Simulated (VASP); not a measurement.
# Vibrations of CaF2 (Fluorite): a test of the settings, part 2 of 3

How far do the zone-centre frequencies of CaF2 (Fluorite) depend on the numerical settings? The starting structure is a measured crystal structure from the Crystallography Open Database.

VASP 6.6.1.

### Step 2. Reference modes (continued)

Level of this step: LDA; plane waves and PAW (Ca_sv, F) (VASP).

Parts of OUTCAR (step 2):

```text
ion  position               nearest neighbor table
   1  0.000  0.000  0.000-   2 2.31   2 2.31   2 2.31   2 2.31   3 2.31   3 2.31   3 2.31   3 2.31

  LATTYP: Found a face centered cubic cell.
 ALAT       =     5.3365686486

 Subroutine GETGRP returns: Found 48 space group operations
 (whereof 48 operations were pure point group operations)

The static configuration has the point symmetry O_h .

 Found     47 irreducible k-points:

   k-points           NKPTS =     47   k-points in BZ     NKDIM =     47   number of bands    NBANDS=     18

   dimension x,y,z NGX =    28 NGY =   28 NGZ =   28
   dimension x,y,z NGXF=    56 NGYF=   56 NGZF=   56

   ENCUT  =  520.0 eV  38.22 Ry    6.18 a.u.   7.02  7.02  7.02*2*pi/ulx,y,z

   NELECT =      24.0000    total number of electrons

 k-points in reciprocal lattice and weights: Automatic mesh
   0.00000000  0.00000000  0.00000000       0.001
   0.10000000  0.00000000  0.00000000       0.008
   0.20000000  0.00000000  0.00000000       0.008
   0.30000000  0.00000000  0.00000000       0.008
   0.40000000  0.00000000  0.00000000       0.008
   0.50000000  0.00000000  0.00000000       0.004
   0.10000000  0.10000000  0.00000000       0.006
   0.20000000  0.10000000  0.00000000       0.024
   0.30000000  0.10000000  0.00000000       0.024
[...]
-0.30000000  0.40000000  0.20000000       0.024
  -0.30000000  0.50000000  0.20000000       0.012

 average (electrostatic) potential at core
       1 -44.9549       2 -76.5026       3 -76.5026

  Total        0.0012212      0.0012212      0.0012212      0.0000000     -0.0000000      0.0000000
  in kB        0.0514946      0.0514946      0.0514946      0.0000000     -0.0000000      0.0000000
  external PRESSURE =       0.0514946 kB  Pullay stress =       0.0000000 kB

  energy-cutoff  :      520.00
  volume of cell :       37.99
      direct lattice vectors                 reciprocal lattice vectors
     0.000000000  2.668284324  2.668284324    -0.187386327  0.187386327  0.187386327
     2.668284324  0.000000000  2.668284324     0.187386327 -0.187386327  0.187386327
     2.668284324  2.668284324  0.000000000     0.187386327  0.187386327 -0.187386327

 POSITION                                       TOTAL-FORCE (eV/Angst)
 -----------------------------------------------------------------------------------
      0.00000      0.00000      0.00000         0.000000     -0.000000      0.000000
      4.00243      4.00243      4.00243         0.000000     -0.000000     -0.000000
      1.33414      1.33414      1.33414        -0.000000      0.000000      0.000000
 -----------------------------------------------------------------------------------
    total drift:                                0.000000      0.000000      0.000000

 MACROSCOPIC STATIC DIELECTRIC TENSOR (including local field effects in DFT)
 ------------------------------------------------------
           2.359037     0.000000     0.000000
           0.000000     2.359037     0.000000
           0.000000    -0.000000     2.359037
 ------------------------------------------------------

 PIEZOELECTRIC TENSOR (including local field effects)  for field in x, y, z        (C/m^2)
          XX          YY          ZZ          XY          YZ          ZX
  --------------------------------------------------------------------------------
  x     0.00000     0.00000     0.00000     0.00000     0.00000     0.00000
  y     0.00000     0.00000     0.00000     0.00000     0.00000     0.00000
  z     0.00000     0.00000     0.00000     0.00000     0.00000     0.00000

 BORN EFFECTIVE CHARGES (including local field effects) (in |e|, cummulative output)
 ---------------------------------------------------------------------------------
 ion    1
    1     2.37648     0.00000     0.00000
    2     0.00000     2.37648     0.00000
    3     0.00000     0.00000     2.37648
 ion    2
    1    -1.18824     0.00000     0.00000
    2     0.00000    -1.18824     0.00000
    3     0.00000     0.00000    -1.18824
 ion    3
    1    -1.18824     0.00000     0.00000
    2     0.00000    -1.18824     0.00000
    3     0.00000     0.00000    -1.18824

 Eigenvectors and eigenvalues of the dynamical matrix
 ----------------------------------------------------

   1 f  =   10.185918 THz    64.000011 2PiTHz  339.765657 cm-1    42.125554 meV
             X         Y         Z           dx          dy          dz
      0.000000  0.000000  0.000000     0.000000   -0.000000   -0.000000
      4.002426  4.002426  4.002426    -0.563077   -0.173099    0.391128
      1.334142  1.334142  1.334142     0.563077    0.173099   -0.391128

   2 f  =   10.185918 THz    64.000011 2PiTHz  339.765657 cm-1    42.125554 meV
             X         Y         Z           dx          dy          dz
      0.000000  0.000000  0.000000     0.000000   -0.000000    0.000000
      4.002426  4.002426  4.002426     0.194092   -0.679612   -0.021353
      1.334142  1.334142  1.334142    -0.194092    0.679612    0.021353

   3 f  =   10.185918 THz    64.000011 2PiTHz  339.765657 cm-1    42.125554 meV
             X         Y         Z           dx          dy          dz
      0.000000  0.000000  0.000000     0.000000   -0.000000   -0.000000
      4.002426  4.002426  4.002426    -0.381147   -0.090356   -0.588696
      1.334142  1.334142  1.334142     0.381147    0.090356    0.588696

   4 f  =    8.461611 THz    53.165870 2PiTHz  282.248960 cm-1    34.994395 meV
             X         Y         Z           dx          dy          dz
      0.000000  0.000000  0.000000    -0.300949   -0.039741   -0.628521
      4.002426  4.002426  4.002426     0.218328    0.028831    0.455969
      1.334142  1.334142  1.334142     0.218328    0.028831    0.455969

   5 f  =    8.461611 THz    53.165870 2PiTHz  282.248960 cm-1    34.994395 meV
             X         Y         Z           dx          dy          dz
      0.000000  0.000000  0.000000    -0.628051   -0.032587    0.302785
      4.002426  4.002426  4.002426     0.455628    0.023641   -0.219659
      1.334142  1.334142  1.334142     0.455628    0.023641   -0.219659

   6 f  =    8.461611 THz    53.165870 2PiTHz  282.248960 cm-1    34.994395 meV
             X         Y         Z           dx          dy          dz
      0.000000  0.000000  0.000000     0.046583   -0.696094    0.021709
      4.002426  4.002426  4.002426    -0.033794    0.504991   -0.015749
      1.334142  1.334142  1.334142    -0.033794    0.504991   -0.015749

   7 f/i=    0.004415 THz     0.027738 2PiTHz    0.147254 cm-1     0.018257 meV
             X         Y         Z           dx          dy          dz
      0.000000  0.000000  0.000000     0.094930    0.001868   -0.709786
      4.002426  4.002426  4.002426     0.065427    0.001288   -0.489195
      1.334142  1.334142  1.334142     0.065427    0.001288   -0.489195

   8 f/i=    0.004415 THz     0.027738 2PiTHz    0.147254 cm-1     0.018257 meV
             X         Y         Z           dx          dy          dz
      0.000000  0.000000  0.000000    -0.330714   -0.633509   -0.045899
      4.002426  4.002426  4.002426    -0.227932   -0.436624   -0.031634
      1.334142  1.334142  1.334142    -0.227932   -0.436624   -0.031634

   9 f/i=    0.004415 THz     0.027738 2PiTHz    0.147254 cm-1     0.018257 meV
             X         Y         Z           dx          dy          dz
      0.000000  0.000000  0.000000    -0.628036    0.333878   -0.083117
      4.002426  4.002426  4.002426    -0.432851    0.230114   -0.057286
      1.334142  1.334142  1.334142    -0.432851    0.230114   -0.057286

 MACROSCOPIC STATIC DIELECTRIC TENSOR IONIC CONTRIBUTION
 ------------------------------------------------------
           4.705471    -0.000000     0.000000
          -0.000000     4.705471     0.000000
           0.000000     0.000000     4.705471
 ------------------------------------------------------

 ELASTIC MODULI CONTR FROM IONIC RELAXATION (kBar)
 Direction    XX          YY          ZZ          XY          YZ          ZX
 --------------------------------------------------------------------------------
 XX          -0.0000     -0.0000     -0.0000      0.0000      0.0000      0.0000
 YY          -0.0000     -0.0000     -0.0000      0.0000      0.0000      0.0000
 ZZ          -0.0000     -0.0000     -0.0000      0.0000      0.0000      0.0000
 XY           0.0000      0.0000      0.0000   -133.8010     -0.0000     -0.0000
 YZ           0.0000      0.0000      0.0000     -0.0000   -133.8010     -0.0000
 ZX           0.0000      0.0000      0.0000     -0.0000     -0.0000   -133.8010
 --------------------------------------------------------------------------------

 PIEZOELECTRIC TENSOR IONIC CONTR  for field in x, y, z        (C/m^2)
          XX          YY          ZZ          XY          YZ          ZX
  --------------------------------------------------------------------------------
  x     0.00000    -0.00000     0.00000     0.00000     0.00000    -0.00000
  y     0.00000    -0.00000    -0.00000     0.00000     0.00000    -0.00000
  z     0.00000     0.00000     0.00000    -0.00000    -0.00000    -0.00000
```

Energies printed during the response cycles are not total energies of the cell.

Reference: the zone-centre modes are T2g 339.8, T1u 282.2 cm⁻¹.

### Step 3. Modes with a 6×6×6 mesh

Against step 2 the input has a 6×6×6 mesh.

The input, INCAR:

```
SYSTEM = CaF2
PREC = Accurate
ENCUT = 520
EDIFF = 1E-08
NELM = 100
ISMEAR = 0
SIGMA = 0.03
LREAL = .FALSE.
ALGO = Normal
GGA = CA
NBANDS = 18
LORBIT = 11
LWAVE = .FALSE.
LCHARG = .FALSE.
KPAR = 8
IBRION = 8
LEPSILON = .TRUE.
LPEAD = .TRUE.
ISIF = 2
```

The input, POSCAR:

```
CaF2
1.0
    0.0000000000      2.6682843243      2.6682843243
    2.6682843243      0.0000000000      2.6682843243
    2.6682843243      2.6682843243      0.0000000000
Ca F
1 2
Direct
    0.0000000000      0.0000000000      0.0000000000
    0.7500000000      0.7500000000      0.7500000000
    0.2500000000      0.2500000000      0.2500000000
```

The input, KPOINTS:

```
Automatic mesh
0
Gamma
6 6 6
0 0 0
```

Potentials, in the order of the species: Ca_sv and F (LDA family, release 64).

Run with:

```
$ mpirun -np 8 vasp_std
```

What it wrote:

```text
[banner, memory and clock lines left out]
running    8 mpi-ranks, on    1 nodes
[...]
[... a notice as in an earlier step ...]

 LDA part: xc-table for (Slater(with rela. corr.)+CA(PZ))
 , standard interpolation
 POSCAR, INCAR and KPOINTS ok, starting setup
[...]
entering main loop
       N       E                     dE             d eps       ncg     rms          rms(c)
DAV:   1     0.207902162696E+03    0.20790E+03   -0.13656E+04   576   0.137E+03
DAV:   2    -0.101489698412E+02   -0.21805E+03   -0.21221E+03   712   0.358E+02
DAV:   3    -0.199577465042E+02   -0.98088E+01   -0.97695E+01   622   0.810E+01
DAV:   4    -0.202847845158E+02   -0.32704E+00   -0.32672E+00   948   0.114E+01
[...]
DAV:  13    -0.190072638597E+02   -0.10884E-06   -0.12416E-06   672   0.110E-02    0.225E-03
DAV:  14    -0.190072637802E+02    0.79543E-07   -0.42895E-07   628   0.479E-03    0.277E-04
DAV:  15    -0.190072637805E+02   -0.36334E-09   -0.48653E-09   358   0.769E-04
   1 F= -.19007264E+02 E0= -.19007264E+02  d E =-.124560E-16
[...]
RMM:  28    -0.404403249265E+00   -0.24250E-08    0.90524E-08  1835   0.223E-05    0.560E-07
 first order change of Fermi-energy   0.97351E-02
 force on displaced ion       1 direction 1 :  -5.715   0.000   0.000
 Born effective charge ion    1 direction 1 :   2.376   0.000   0.000
 Linear response progress:
  Degree of freedom:   2/  2
       N       E                     dE             d eps       ncg     rms          rms(c)
RMM:   1    -0.535374686684E+00   -0.53537E+00    0.48877E-01  3287   0.451E+00
RMM:   2    -0.522232786499E+00    0.13142E-01   -0.14569E-02  2777   0.915E-01    0.892E-02
RMM:   3    -0.523518722971E+00   -0.12859E-02   -0.15107E-03  3323   0.211E-01    0.459E-02
RMM:   4    -0.525159575968E+00   -0.16409E-02   -0.67263E-04  3252   0.132E-01    0.101E-02
[...]
RMM:  15    -0.525282381263E+00   -0.36626E-07    0.27052E-08  4191   0.350E-05    0.708E-07
RMM:  16    -0.525282367974E+00    0.13289E-07    0.21239E-08  4047   0.255E-05    0.150E-06
RMM:  17    -0.525282377792E+00   -0.98181E-08    0.19118E-08  3739   0.211E-05    0.667E-07
 first order change of Fermi-energy  -0.61325E-02
 force on displaced ion       2 direction 1 :  -5.451  -0.000  -0.000
 Born effective charge ion    2 direction 1 :  -1.188   0.000   0.000
 Born effective charges drift removed
 Linear response finished
```

Elapsed: 55 s, on 8 MPI ranks of AMD EPYC 7R43, shared host; peak memory 2 GiB; 7.1 min of CPU time.

OUTCAR, selected parts (step 3):

```text
  Total        0.0021684      0.0021684      0.0021684      0.0000000     -0.0000000      0.0000000
  in kB        0.0914356      0.0914356      0.0914356      0.0000000     -0.0000000      0.0000000
  external PRESSURE =       0.0914356 kB  Pullay stress =       0.0000000 kB

 POSITION                                       TOTAL-FORCE (eV/Angst)
 -----------------------------------------------------------------------------------
      0.00000      0.00000      0.00000        -0.000000     -0.000000     -0.000000
      4.00243      4.00243      4.00243         0.000000     -0.000000      0.000000
      1.33414      1.33414      1.33414         0.000000      0.000000     -0.000000
 -----------------------------------------------------------------------------------
    total drift:                                0.000000      0.000000      0.000000

 MACROSCOPIC STATIC DIELECTRIC TENSOR (including local field effects in DFT)
 ------------------------------------------------------
           2.358690    -0.000000    -0.000000
          -0.000000     2.358690    -0.000000
           0.000000     0.000000     2.358690
 ------------------------------------------------------

 MACROSCOPIC STATIC DIELECTRIC TENSOR IONIC CONTRIBUTION
 ------------------------------------------------------
           4.709328    -0.000000    -0.000000
          -0.000000     4.709328    -0.000000
          -0.000000    -0.000000     4.709328
 ------------------------------------------------------

[... 1 part as in an earlier step ...]

[... 1 further part left out ...]
```

With a 6×6×6 mesh the modes are T2g 339.5, T1u 282.1 cm⁻¹; the largest shift is -0.3 cm⁻¹, in T2g, from the reference.

### Step 4. Modes with a cutoff of 400 eV

Against step 2 the input has ENCUT = 400.

INCAR, as its differences from that of step 3:

```diff
@@ -2,3 +2,3 @@
 PREC = Accurate
-ENCUT = 520
+ENCUT = 400
 EDIFF = 1E-08
```

POSCAR is that of step 3.

The input, KPOINTS:

```
Automatic mesh
0
Gamma
10 10 10
0 0 0
```

Run with:

```
$ mpirun -np 8 vasp_std
```

What it wrote:

```text
[... set-up lines as in an earlier step ...]
 entering main loop
       N       E                     dE             d eps       ncg     rms          rms(c)
DAV:   1     0.182113366047E+03    0.18211E+03   -0.11941E+04  1692   0.112E+03
DAV:   2    -0.118528252724E+02   -0.19397E+03   -0.18925E+03  2026   0.331E+02
DAV:   3    -0.199986014717E+02   -0.81458E+01   -0.81225E+01  1882   0.723E+01
DAV:   4    -0.202701914895E+02   -0.27159E+00   -0.27140E+00  2688   0.107E+01
[...]
DAV:  13    -0.190555675602E+02   -0.14464E-06   -0.14578E-06  1900   0.104E-02    0.254E-03
DAV:  14    -0.190555674500E+02    0.11023E-06   -0.59349E-07  1852   0.544E-03    0.293E-04
DAV:  15    -0.190555674514E+02   -0.14115E-08   -0.68373E-09  1276   0.907E-04
   1 F= -.19055567E+02 E0= -.19055567E+02  d E =-.192570E-15
 Linear response reoptimize wavefunctions to high precision
DAV:   1    -0.190555674510E+02    0.39199E-09   -0.18065E-09  1488   0.410E-04
DAV:   2    -0.190555674510E+02   -0.10004E-10   -0.36115E-10   888   0.137E-04
 Linear response to external field (no local field effect), progress :
[...]
RMM:  28    -0.404922334844E+00    0.63567E-08    0.19758E-08  7123   0.468E-05    0.186E-06
 first order change of Fermi-energy  -0.10759E-04
 force on displaced ion       1 direction 1 :  -5.812   0.000   0.000
 Born effective charge ion    1 direction 1 :   2.375   0.000   0.000
 Linear response progress:
  Degree of freedom:   2/  2
       N       E                     dE             d eps       ncg     rms          rms(c)
RMM:   1    -0.532349415917E+00   -0.53235E+00    0.51829E-01 12201   0.431E+00
RMM:   2    -0.522439071656E+00    0.99103E-02   -0.14848E-02 10483   0.848E-01    0.923E-02
RMM:   3    -0.523809472057E+00   -0.13704E-02   -0.15039E-03 12751   0.201E-01    0.516E-02
RMM:   4    -0.525588479832E+00   -0.17790E-02   -0.60788E-04 12179   0.130E-01    0.926E-03
[...]
RMM:  14    -0.525684419531E+00    0.10465E-07    0.83864E-08 16377   0.442E-05    0.102E-06
RMM:  15    -0.525684433104E+00   -0.13573E-07    0.34018E-08 15544   0.251E-05    0.679E-07
RMM:  16    -0.525684435923E+00   -0.28184E-08    0.28274E-08 15327   0.161E-05    0.821E-07
 first order change of Fermi-energy  -0.41789E-05
 force on displaced ion       2 direction 1 :  -5.624   0.000   0.000
 Born effective charge ion    2 direction 1 :  -1.188   0.000   0.000
 Born effective charges drift removed
 Linear response finished
```

It took 2.1 min on 8 MPI ranks; peak memory 3.4 GiB.

OUTCAR, selected parts (step 4):

```text
  Total       -2.1209006     -2.1209006     -2.1209006     -0.0000000      0.0000000      0.0000000
  in kB      -89.4343991    -89.4343991    -89.4343991     -0.0000000      0.0000000      0.0000000
  external PRESSURE =     -89.4343991 kB  Pullay stress =       0.0000000 kB

 POSITION                                       TOTAL-FORCE (eV/Angst)
 -----------------------------------------------------------------------------------
      0.00000      0.00000      0.00000        -0.000000      0.000000      0.000000
      4.00243      4.00243      4.00243         0.000000      0.000000      0.000000
      1.33414      1.33414      1.33414        -0.000000     -0.000000     -0.000000
 -----------------------------------------------------------------------------------
    total drift:                                0.000000      0.000000      0.000000

 MACROSCOPIC STATIC DIELECTRIC TENSOR (including local field effects in DFT)
 ------------------------------------------------------
           2.352518    -0.000000    -0.000000
          -0.000000     2.352518    -0.000000
           0.000000     0.000000     2.352518
 ------------------------------------------------------

 MACROSCOPIC STATIC DIELECTRIC TENSOR IONIC CONTRIBUTION
 ------------------------------------------------------
           4.625664     0.000000    -0.000000
           0.000000     4.625664     0.000000
          -0.000000     0.000000     4.625664
 ------------------------------------------------------

[... 1 part as in an earlier step ...]

[... 1 further part left out ...]
```

With a cutoff of 400 eV the modes are T2g 345.7, T1u 284.5 cm⁻¹; the largest shift is +5.9 cm⁻¹, in T2g, from the reference.

(Continued in part 3 of 3.)

[Lines on the potential files, build, host, timing and source positions are cut from VASP's logs without a mark.]

[Logs are printed without paths, hosts, clocks, repeated set-up lines and the standing remarks that a program may print on its own settings, such as how far it seeks lower states.]

[Hosts, paths, dates, database ids (printed as entryN), source tags and the programs' standing remarks are cut or masked in the printed files.]
